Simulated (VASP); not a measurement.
# YIn (P4mm) in VASP: notebook

YIn is run at these levels: r2SCAN; tasks: single point.

Program: VASP 6.6.1. These are calculated values, not measurements. Logs are shortened: lines on timing, memory, paths and dates and some standing lists are left out, and cuts for length are marked.

## Step 1: The cell of the first run

Symmetry: P4mm, No. 99, tetragonal system. The conventional cell has a = 3.810 Å, b = 3.810 Å, c = 3.810 Å, α = 90.00°, β = 90.00°, γ = 90.00°. Within 4.1 Å of Y (site symmetry 4mm) lie 8 In at 3.14 to 3.48 Å and 6 Y at 3.81 Å. In (site symmetry 4mm) has 8 Y at 3.14 to 3.48 Å and 6 In at 3.81 Å within 4.1 Å.

## Step 2: Single point, r2SCAN (all Y atoms moved -0.300 Å, as atom 1 along Cartesian [0 0 1])

POSCAR reads:

```
YIn
1.0
    3.8100000000      0.0000000000      0.0000000000
    0.0000000000      3.8100000000      0.0000000000
    0.0000000000      0.0000000000      3.8100000000
Y In
1 1
Direct
    0.5000000000      0.5000000000      0.4212598425
    0.0000000000      0.0000000000      0.0000000000
```

INCAR.step1 reads:

```
SYSTEM = YIn
PREC     = Accurate       ! precision mode
ENCUT    = 520            ! plane-wave cutoff, eV
ISMEAR   = 0              ! smearing method
SIGMA    = 0.15           ! smearing width, eV
LREAL    = .FALSE.        ! projectors in reciprocal space
LASPH    = .TRUE.         ! aspherical terms in the spheres
NELM     = 60             ! most SCF steps
NBANDS   = 19             ! bands
GGA      = PE             ! functional
ALGO     = Normal         ! electronic algorithm
EDIFF    = 1E-4           ! SCF threshold, eV
LWAVE    = .TRUE.         ! write WAVECAR
LCHARG   = .FALSE.        ! write CHGCAR
```

INCAR.step2 reads:

```
SYSTEM = YIn
PREC     = Accurate       ! precision mode
ENCUT    = 520            ! plane-wave cutoff, eV
EDIFF    = 1E-6           ! SCF threshold, eV
ISMEAR   = 0              ! smearing method
SIGMA    = 0.15           ! smearing width, eV
LREAL    = .FALSE.        ! projectors in reciprocal space
LASPH    = .TRUE.         ! aspherical terms in the spheres
NELM     = 60             ! most SCF steps
ALGO     = Normal         ! electronic algorithm
ISIF     = 2              ! what is computed and relaxed
LWAVE    = .FALSE.        ! write WAVECAR
LCHARG   = .FALSE.        ! write CHGCAR
METAGGA  = R2SCAN         ! meta-GGA
LMIXTAU  = .TRUE.       
NBANDS   = 19             ! bands
ISTART   = 1
```

KPOINTS reads:

```
Automatic mesh
0
G
  12 12 12
  0 0 0
```

Potentials or basis: VASP PAW PBE potentials, release 64 (Y_sv, In_d).

Command:

```sh
cat potpaw_PBE.64/Y_sv/POTCAR potpaw_PBE.64/In_d/POTCAR > POTCAR
cp INCAR.step1 INCAR
mpirun -np 1 vasp_std > vasp.out
cp INCAR.step2 INCAR
mpirun -np 1 vasp_std > vasp.out
```

OUTCAR:

```text
SYSTEM = YIn
   PREC = Accurate
   ENCUT = 520
   EDIFF = 1E-6
   ISMEAR = 0
   LREAL = .FALSE.
   LASPH = .TRUE.
   NELM = 60
   ISIF = 2
   METAGGA = R2SCAN
   ISTART = 1

 ion  position               nearest neighbor table
   1  0.500  0.500  0.421-   2 3.14   2 3.14   2 3.14   2 3.14   2 3.48   2 3.48   2 3.48   2 3.48

   2  0.000  0.000  0.000-   1 3.14   1 3.14   1 3.14   1 3.14   1 3.48   1 3.48   1 3.48   1 3.48

  LATTYP: Found a simple cubic cell.
 ALAT       =     3.8100000000

  Lattice vectors:

 A1 = (   3.8100000000,   0.0000000000,   0.0000000000)
 A2 = (   0.0000000000,   3.8100000000,   0.0000000000)
 A3 = (   0.0000000000,   0.0000000000,   3.8100000000)

Analysis of symmetry for initial positions (statically):
=====================================================================
 Subroutine PRICEL returns:
 Original cell was already a primitive cell.

 Routine SETGRP: Setting up the symmetry group for a
 simple cubic supercell.

 Subroutine GETGRP returns: Found  8 space group operations
 (whereof  8 operations were pure point group operations)
 out of a pool of 48 trial point group operations.

The static configuration has the point symmetry C_4v.

Analysis of symmetry for dynamics (positions and initial velocities):
=====================================================================
 Subroutine PRICEL returns:
 Original cell was already a primitive cell.

 Routine SETGRP: Setting up the symmetry group for a
 simple cubic supercell.

 Subroutine GETGRP returns: Found  8 space group operations
 (whereof  8 operations were pure point group operations)
 out of a pool of 48 trial point group operations.

The dynamic configuration has the point symmetry C_4v.

 Subroutine INISYM returns: Found  8 space group operations
 (whereof  8 operations are pure point group operations),
 and found     1 'primitive' translations

----------------------------------------------------------------------------------------

                                     Primitive cell

  volume of cell :      55.3063

  direct lattice vectors                    reciprocal lattice vectors
     3.810000000  0.000000000  0.000000000     0.262467192  0.000000000  0.000000000
     0.000000000  3.810000000  0.000000000     0.000000000  0.262467192  0.000000000
     0.000000000  0.000000000  3.810000000     0.000000000  0.000000000  0.262467192

  length of vectors
     3.810000000  3.810000000  3.810000000     0.262467192  0.262467192  0.262467192

  position of ions in fractional coordinates (direct lattice)
     0.500000000  0.500000000  0.421259842
     0.000000000  0.000000000  0.000000000

  ion indices of the primitive-cell ions
   primitive index   ion index
                 1           1
                 2           2

----------------------------------------------------------------------------------------

 KPOINTS: Automatic mesh

Automatic generation of k-mesh.
 Grid dimensions read from file:
 generate k-points for:   12   12   12

 Generating k-lattice:

  Cartesian coordinates                     Fractional coordinates (reciprocal lattice)
     0.021872266  0.000000000  0.000000000     0.083333333  0.000000000  0.000000000
     0.000000000  0.021872266  0.000000000     0.000000000  0.083333333  0.000000000
     0.000000000  0.000000000  0.021872266     0.000000000  0.000000000  0.083333333

  Length of vectors
     0.021872266  0.021872266  0.021872266

  Shift w.r.t. Gamma in fractional coordinates (k-lattice)
     0.000000000  0.000000000  0.000000000

 Subroutine IBZKPT returns following result:
 ===========================================

 Found    196 irreducible k-points:

 Following reciprocal coordinates:
            Coordinates               Weight
  0.000000  0.000000  0.000000      1.000000
  0.083333  0.000000  0.000000      4.000000
  0.000000  0.000000  0.083333      2.000000
  0.166667  0.000000  0.000000      4.000000
  0.000000  0.000000  0.166667      2.000000
  0.250000  0.000000  0.000000      4.000000
[... 16 lines left out ...]
  0.000000  0.333333  0.083333      8.000000
  0.083333  0.000000  0.333333      8.000000
 [... further k-points ...]
   k-points           NKPTS =    196   k-points in BZ     NKDIM =    196   number of bands    NBANDS=     19
   number of dos      NEDOS =    301   number of ions     NIONS =      2
   total plane-waves  NPLWV =  21952
   dimension x,y,z NGX =    28 NGY =   28 NGZ =   28
   dimension x,y,z NGXF=    56 NGYF=   56 NGZF=   56
   ions per type =               1   1
   NGX,Y,Z   is equivalent  to a cutoff of  12.22, 12.22, 12.22 a.u.
   NGXF,Y,Z  is equivalent  to a cutoff of  24.44, 24.44, 24.44 a.u.
 SYSTEM =  YIn
   PREC   = accura    normal or accurate (medium, high low for compatibility)
   ISTART =      1    job   : 0-new  1-cont  2-samecut
   ICHARG =      0    charge: 1-file 2-atom 10-const
   ISPIN  =      1    spin polarized calculation?
   LNONCOLLINEAR =      F non collinear calculations
[... 41 lines left out ...]

 number of electron      23.9999989 magnetization

 Free energy of the ion-electron system (eV)
  ---------------------------------------------------
  ext. energy  EPLUGINS =         0.00000000
  ---------------------------------------------------
  free energy    TOTEN  =       -43.95923446 eV

  energy without entropy =      -43.94847933  energy(sigma->0) =      -43.95385689

 E-fermi :   5.7563     XC(G=0): -10.8254

 val. band max:        5.7529504551   @ k =   0.3333   0.0000   0.0000
 cond. band min:       5.7695850030   @ k =   0.0000   0.5000   0.4167
 fundamental gap:      0.0166345479
 Fermi energy:         5.7562737591

 k-point     1 :       0.0000    0.0000    0.0000
  band No.  band energies     occupation
      1     -39.0003      2.00000
      2     -18.2635      2.00000
      3     -18.2592      2.00000
      4     -18.2592      2.00000
      5      -9.2576      2.00000
      6      -9.2503      2.00000
[... 11 lines left out ...]
     18       9.4845      0.00000
     19      12.4267      0.00000

 k-point     2 :       0.0833    0.0000    0.0000
  band No.  band energies     occupation
      1     -38.9996      2.00000
      2     -18.2728      2.00000
      3     -18.2623      2.00000
      4     -18.2583      2.00000
      5      -9.2530      2.00000
      6      -9.2456      2.00000
[... 11 lines left out ...]
     18      10.0210      0.00000
     19      12.8035      0.00000

 k-point     3 :       0.0000    0.0000    0.0833
  band No.  band energies     occupation
      1     -38.9996      2.00000
      2     -18.2766      2.00000
      3     -18.2583      2.00000
      4     -18.2583      2.00000
      5      -9.2567      2.00000
      6      -9.2419      2.00000
[... 11 lines left out ...]
     18       9.8835      0.00000
     19      12.8916      0.00000

 k-point     4 :       0.1667    0.0000    0.0000
  band No.  band energies     occupation
      1     -38.9975      2.00000
      2     -18.3092      2.00000
      3     -18.2595      2.00000
      4     -18.2557      2.00000
      5      -9.2501      2.00000
      6      -9.2229      2.00000
[... 11 lines left out ...]
     18      10.7615      0.00000
     19      13.4036      0.00000

 k-point     5 :       0.0000    0.0000    0.1667
  band No.  band energies     occupation
      1     -38.9975      2.00000
      2     -18.3122      2.00000
      3     -18.2557      2.00000
      4     -18.2557      2.00000
      5      -9.2542      2.00000
      6      -9.2189      2.00000
[... 11 lines left out ...]
     18      10.6064      0.00000
     19      13.6288      0.00000
[... 334 lines left out ...]
      2     -18.3588      2.00000
      3     -18.2648      2.00000
      4     -18.2510      2.00000
      5      -9.2446      2.00000
      6      -9.1852      2.00000
[... 11 lines left out ...]
     18      11.6560      0.00000
     19      13.7838      0.00000

 k-point    22 :       0.3333    0.0833    0.0000
  band No.  band energies     occupation
      1     -38.9911      2.00000
      2     -18.4053      2.00000
      3     -18.2614      2.00000
      4     -18.2505      2.00000
      5      -9.2390      2.00000
      6      -9.2004      2.00000
[... 11 lines left out ...]
     18      12.1681      0.00000
     19      13.3566      0.00000

 k-point    23 :       0.0000    0.3333    0.0833
  band No.  band energies     occupation
      1     -38.9911      2.00000
      2     -18.4053      2.00000
      3     -18.2640      2.00000
      4     -18.2476      2.00000
      5      -9.2393      2.00000
      6      -9.1973      2.00000
[... 11 lines left out ...]
     18      12.6463      0.00000
     19      13.0295      0.00000

 k-point    24 :       0.0833    0.0000    0.3333
  band No.  band energies     occupation
      1     -38.9912      2.00000
      2     -18.4061      2.00000
      3     -18.2610      2.00000
      4     -18.2474      2.00000
      5      -9.2414      2.00000
      6      -9.1878      2.00000
[... 11 lines left out ...]
     18      12.4648      0.00000
     19      13.1453      0.00000

 [... further k-points ...]

------------------------ aborting loop because EDIFF is reached ----------------------------------------

  FORCE on cell =-STRESS in cart. coord.  units (eV):
  Direction    XX          YY          ZZ          XY          YZ          ZX
  --------------------------------------------------------------------------------------
  -------------------------------------------------------------------------------------
  Total       -0.3230674     -0.3230674     -0.6243616      0.0000000      0.0000000     -0.0000000
  in kB       -9.3589862     -9.3589862    -18.0872201      0.0000000      0.0000000     -0.0000000
  external PRESSURE =     -12.2683975 kB  Pullay stress =       0.0000000 kB

 VOLUME and BASIS-vectors are now :
 -----------------------------------------------------------------------------
  energy-cutoff  :      520.00
  volume of cell :       55.31
      direct lattice vectors                 reciprocal lattice vectors
     3.810000000  0.000000000  0.000000000     0.262467192  0.000000000  0.000000000
     0.000000000  3.810000000  0.000000000     0.000000000  0.262467192  0.000000000
     0.000000000  0.000000000  3.810000000     0.000000000  0.000000000  0.262467192

 POSITION                                       TOTAL-FORCE (eV/Angst)
 -----------------------------------------------------------------------------------
      1.90500      1.90500      1.60500        -0.000000      0.000000      0.824055
      0.00000      0.00000      0.00000         0.000000     -0.000000     -0.824055
 -----------------------------------------------------------------------------------
    total drift:                               -0.000000      0.000000     -0.000197

  FREE ENERGIE OF THE ION-ELECTRON SYSTEM (eV)
  ---------------------------------------------------
  free  energy   TOTEN  =       -43.9592344552 eV

  energy  without entropy=      -43.9484793257  energy(sigma->0) =      -43.95385689
```

Run time: 8.6 min. Hardware: 1 thread of Intel Xeon Platinum 8259CL at 2.50GHz (Skylake/Cascade Lake), shared host; peak memory 0.36 GiB.

Results:

```
Free energy            : -43.9592 eV
Pressure               : -1.2 GPa
Largest force          : 0.824 eV/Å
Band gap on the k mesh : zero (bands 12 and 13 overlap by 2.33 eV)
```

Forces on the atoms (eV/Å):
```
Y    0.000  0.000  0.824
In   0.000  0.000 -0.824
```

Caveat: the cell differs from its parent crystal (all Y atoms moved -0.300 Å, as atom 1 along Cartesian [0 0 1]); the PAW data sets were made with another functional, which shifts forces and pressure a little; spin-orbit coupling is left out, which moves the levels of the heavy elements.

## Step 3: Single point, r2SCAN (all Y atoms moved +0.225 Å, as atom 1 along Cartesian [0 0 1])

Changes to POSCAR since step 2:

```diff
@@ -8,3 +8,3 @@
 Direct
-    0.5000000000      0.5000000000      0.4212598425
+    0.5000000000      0.5000000000      0.5590551181
     0.0000000000      0.0000000000      0.0000000000
```

INCAR.step1 reads:

```
SYSTEM = YIn
  PREC = Accurate
  ENCUT = 520
  ISMEAR = 0
  SIGMA = 0.15
  LREAL = .FALSE.
  LASPH = .TRUE.
  NELM = 80
  NBANDS = 19
  GGA = PE
  ALGO = Normal
  EDIFF = 1E-4
  LWAVE = .TRUE.
  LCHARG = .FALSE.
```

INCAR.step2 reads:

```
SYSTEM = YIn
  PREC = Accurate
  ENCUT = 520
  EDIFF = 1E-7
  ISMEAR = 0
  SIGMA = 0.15
  LREAL = .FALSE.
  LASPH = .TRUE.
  NELM = 80
  ALGO = Normal
  ISIF = 2
  LWAVE = .FALSE.
  LCHARG = .TRUE.
  METAGGA = R2SCAN
  LMIXTAU = .TRUE.
  LELF = .TRUE.
  LVHAR = .TRUE.
  NBANDS = 19
  ISTART = 1
```

KPOINTS is that of step 2.

Potentials or basis: VASP PAW PBE potentials, release 64 (Y_sv, In_d).

Command:

```sh
cat potpaw_PBE.64/Y_sv/POTCAR potpaw_PBE.64/In_d/POTCAR > POTCAR
cp INCAR.step1 INCAR
mpirun -np 1 vasp_std > vasp.out
cp INCAR.step2 INCAR
mpirun -np 1 vasp_std > vasp.out
```

Wall time 7.8 min (1 thread of Intel Xeon Platinum 8259CL at 2.50GHz (Skylake/Cascade Lake), shared host); peak memory 0.36 GiB.

Results (log left out):

- Free energy: -44.0130 eV
- Pressure: -1.7 GPa
- Largest force: 0.610 eV/Å
- Band gap on the k mesh: zero (bands 12 and 13 overlap by 2.49 eV)

Forces in eV/Å, atoms in the order of the input:
```
Y    0.000  0.000 -0.610
In   0.000  0.000  0.610
```

Stress tensor (GPa, compression positive):
```
-1.59  0.00  0.00
 0.00 -1.59  0.00
 0.00  0.00 -2.05
```

Levels at points of the mesh, in eV from the Fermi level:
```csv
k point,band 8,band 9,band 10,band 11,band 12,band 13,band 14,band 15,band 16,band 17
"(0.00, 0.00, 0.00)",-14.91,-14.91,-8.39,-0.42,-0.31,2.77,2.77,3.14,3.53,3.66
"(0.50, 0.00, 0.00)",-14.90,-14.86,-6.08,-4.28,0.21,0.65,0.78,3.63,4.57,6.18
"(0.00, 0.00, 0.50)",-14.91,-14.86,-6.12,-4.25,0.19,0.70,0.70,3.59,4.62,6.57
"(0.50, 0.50, 0.00)",-14.92,-14.79,-5.46,-1.78,-1.78,-0.36,2.23,2.23,4.47,4.67
"(0.00, 0.50, 0.50)",-14.93,-14.79,-5.41,-1.83,-1.79,-0.30,2.10,2.24,4.66,4.78
"(0.50, 0.50, 0.50)",-14.79,-14.79,-3.14,-2.59,-2.59,-2.17,3.51,3.51,3.60,4.78
```

Caveat: the cell differs from its parent crystal (all Y atoms moved +0.225 Å, as atom 1 along Cartesian [0 0 1]); the PAW data sets were made with another functional, which shifts forces and pressure a little; spin-orbit coupling is left out, which moves the levels of the heavy elements.

## Step 4: Single point, r2SCAN (all Y atoms moved -0.150 Å, as atom 1 along Cartesian [0 0 1])

Changes to POSCAR since step 3:

```diff
@@ -8,3 +8,3 @@
 Direct
-    0.5000000000      0.5000000000      0.5590551181
+    0.5000000000      0.5000000000      0.4606299213
     0.0000000000      0.0000000000      0.0000000000
```

INCAR.step1 reads:

```
PREC = Accurate
ENCUT = 520
ISMEAR = 0
SIGMA = 0.15
LREAL = F
LASPH = T
NELM = 80
NBANDS = 19
GGA = PE
ALGO = Normal
EDIFF = 1E-4
LWAVE = T
LCHARG = F
```

INCAR.step2 reads:

```
PREC = Accurate
ENCUT = 520
EDIFF = 1E-6
ISMEAR = 0
SIGMA = 0.15
LREAL = F
LASPH = T
NELM = 80
ALGO = Normal
ISIF = 2
LWAVE = F
LCHARG = T
METAGGA = R2SCAN
LMIXTAU = T
LELF = T
LVHAR = T
NBANDS = 19
ISTART = 1
```

KPOINTS reads:

```
regular mesh
0
Gamma
  12 12 12
```

Command:

```sh
cat potpaw_PBE.64/Y_sv/POTCAR potpaw_PBE.64/In_d/POTCAR > POTCAR
cp INCAR.step1 INCAR
mpirun -np 1 vasp_std > vasp.out
cp INCAR.step2 INCAR
mpirun -np 1 vasp_std > vasp.out
```

Wall time 7.9 min (1 thread of Intel Xeon Platinum 8259CL at 2.50GHz (Skylake/Cascade Lake), shared host); peak memory 0.36 GiB.

It converged, with:

```yaml
Free_energy: -44.0509 eV
Pressure: -2.1 GPa
Largest_force: 0.402 eV/Å
Band_gap_on_the_k_mesh: zero (bands 12 and 13 overlap by 2.65 eV)
```

Forces in eV/Å, atoms in the order of the input:
```
Y    0.000  0.000  0.402
In   0.000  0.000 -0.402
```

Stress tensor (GPa, compression positive):
```
-2.05  0.00  0.00
 0.00 -2.05  0.00
 0.00  0.00 -2.24
```

Levels at points of the mesh, in eV from the Fermi level:
| k point | band 10 | band 11 | band 12 | band 13 | band 14 | band 15 |
| --- | --- | --- | --- | --- | --- | --- |
| (0.00, 0.00, 0.00) | -8.39 | -0.36 | -0.30 | 2.83 | 2.83 | 3.00 |
| (0.50, 0.00, 0.00) | -6.08 | -4.29 | 0.20 | 0.67 | 0.73 | 3.62 |
| (0.00, 0.00, 0.50) | -6.10 | -4.28 | 0.20 | 0.70 | 0.70 | 3.60 |
| (0.50, 0.50, 0.00) | -5.44 | -1.78 | -1.78 | -0.37 | 2.23 | 2.23 |
| (0.00, 0.50, 0.50) | -5.42 | -1.80 | -1.78 | -0.35 | 2.17 | 2.23 |
| (0.50, 0.50, 0.50) | -2.98 | -2.60 | -2.60 | -2.32 | 3.55 | 3.55 |

Caveat: the cell differs from its parent crystal (all Y atoms moved -0.150 Å, as atom 1 along Cartesian [0 0 1]); the PAW data sets were made with another functional, which shifts forces and pressure a little; spin-orbit coupling is left out, which moves the levels of the heavy elements.

## Step 5: Summary

| cell | gap on the mesh (eV) | pressure (GPa) | largest force (eV/Å) |
| --- | --- | --- | --- |
| as given, atomic positions A | none | -1.2 | 0.82 |
| as given, atomic positions B | none | -1.7 | 0.61 |
| as given, atomic positions C | none | -2.1 | 0.40 |

Alike in all rows: task single point; level r2SCAN; potentials or basis VASP PAW PBE potentials, release 64 (Y_sv, In_d); no spin polarisation; k mesh 12 × 12 × 12; cutoff (eV) 520; smearing gaussian 0.15 eV.

Caveats: the PAW data sets were made with another functional, which shifts forces and pressure a little; spin-orbit coupling is left out, which moves the levels of the heavy elements.

Absolute energies hang on the potentials; compare differences alone.

The gap in the log of VASP goes by the Fermi energy; the results here count the filled bands.